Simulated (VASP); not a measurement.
## TiAl: pressure against volume scale, fitted and tested on a withheld row

System: TiAl, 1 Ti and 1 Al in the cell, space group Pm-3m. From the study “TiAl: structure and properties in VASP”.

Method: r2SCAN; plane waves and PAW (Ti_sv, Al) (VASP 6.6.1). Settings shared by all rows: PAW datasets (Ti_sv, Al), PAW release PBE 64, 8×8×8 k-mesh, ENCUT 400 eV, ISMEAR 1, SIGMA 0.2 eV. The k-sampling is coarse for a metal, so the Fermi level, pressures and the shape of the cell carry errors. With an odd electron count and no spin the cell is a metal by construction. No search among competing phases was made, and a listed structure need not be the one stable at ambient conditions. All values are for a static lattice at zero temperature.

Computed values, one withheld:

```tsv
volume scale	pressure (GPa)
0.94	8.41
0.96	5.40
0.98	2.60
1	0.07
1.02	?
1.04	-4.39
1.06	-6.27
```

What pressure should the row at volume scale = 1.02 hold? Fit a suitable law to the other rows.

**Law.** The bulk modulus is B = −dP/d ln V, and it changes with volume, so the pressure is fitted as a parabola in u = ln(V/1). In symbols, P = c0 + c1 u + c2 u², with pressure in GPa.

**Fit.** Least squares on 6 rows gives c0 = 0.061523, c1 = -121.561 and c2 = 217.959.

```tsv
volume scale	u	computed	fit	computed − fit
0.94	-0.061875	8.41	8.418	-0.008
0.96	-0.040822	5.40	5.387	0.013
0.98	-0.020203	2.60	2.606	-0.006
1	0	0.07	0.062	0.008
1.04	0.039221	-4.39	-4.371	-0.019
1.06	0.058269	-6.27	-6.282	0.012
```

At V = 1, where u = 0, the slope gives B = −dP/d ln V = 122 GPa. The fit crosses zero pressure at u = 5.1e-4, V = 1.001.

**Prediction.** At volume scale = 1.02, u = 0.019803, so the law predicts -2.260 GPa. The computed value is -2.21 GPa, 0.050 above the prediction (2.2 % of it). The row lies between fitted rows, so this is an interpolation. The miss is 4.3 times the rms residual of the fit, 0.012.

Wall times in the study that this comes from, which may hold more runs than are used here (VASP, SCF, r2SCAN, TiAl, 2 atoms, k-mesh 8×8×8, cutoff 400 eV): 6 runs, 9 to 10 s each, on 2 MPI ranks of Intel Xeon 6975P-C (Granite Rapids), shared host.

[Lines on the potential files, build, host, timing and source positions are cut from VASP's logs without a mark.]

[Logs are printed without paths, hosts, clocks, repeated set-up lines and the standing remarks that a program may print on its own settings, such as how far it seeks lower states.]

[Hosts, paths, dates, database ids (printed as entryN), source tags and the programs' standing remarks are cut or masked in the printed files.]

[A measured line is paired with the nearest computed mode of its activity, which favours agreement.]

[In band tables of VASP the shares of atoms and orbitals are scaled to a sum of 1 inside the atoms' spheres.]
